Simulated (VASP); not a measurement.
O, 1 atom in the cell. It takes space group P4/mmm (No. 123, tetragonal). Conventional cell: a = 1.627 Å, b = 1.627 Å, c = 3.637 Å, α = 90.00°, β = 90.00°, γ = 90.00°. Around O (site symmetry 4/mmm) lie 4 O at 1.63 Å. 

| Property | Result |
| --- | --- |
| Program | VASP 6.6.1 |
| Task | single point |
| Functional | PBEsol |
| Potentials or basis | VASP PAW PBE potentials, release 64 (O) |
| Cutoff | 520 eV |
| k mesh | 30 × 30 × 18 |
| Occupations | gaussian, width 0.15 eV |
| Spin | no spin polarisation |
| Dipole correction | no |
| Further INCAR settings | ALGO = Fast; EDIFF = 1e-07; NBANDS = 9 |

Potentials or basis: VASP PAW PBE potentials, release 64 (O).

Launch:

```bash
$ cat potpaw_PBE.64/O/POTCAR > POTCAR
$ mpirun -np 1 vasp_std > vasp.out
```

Hardware: 1 thread of Intel(R) Xeon(R) 6975P-C (Granite Rapids) (shared host).

Q: Estimate the wall time of this run.

A: It took 26 s on 1 thread of Intel(R) Xeon(R) 6975P-C (Granite Rapids) (shared host), peak memory 0.2 GiB. Counts: scf iterations 12, k points 1360.
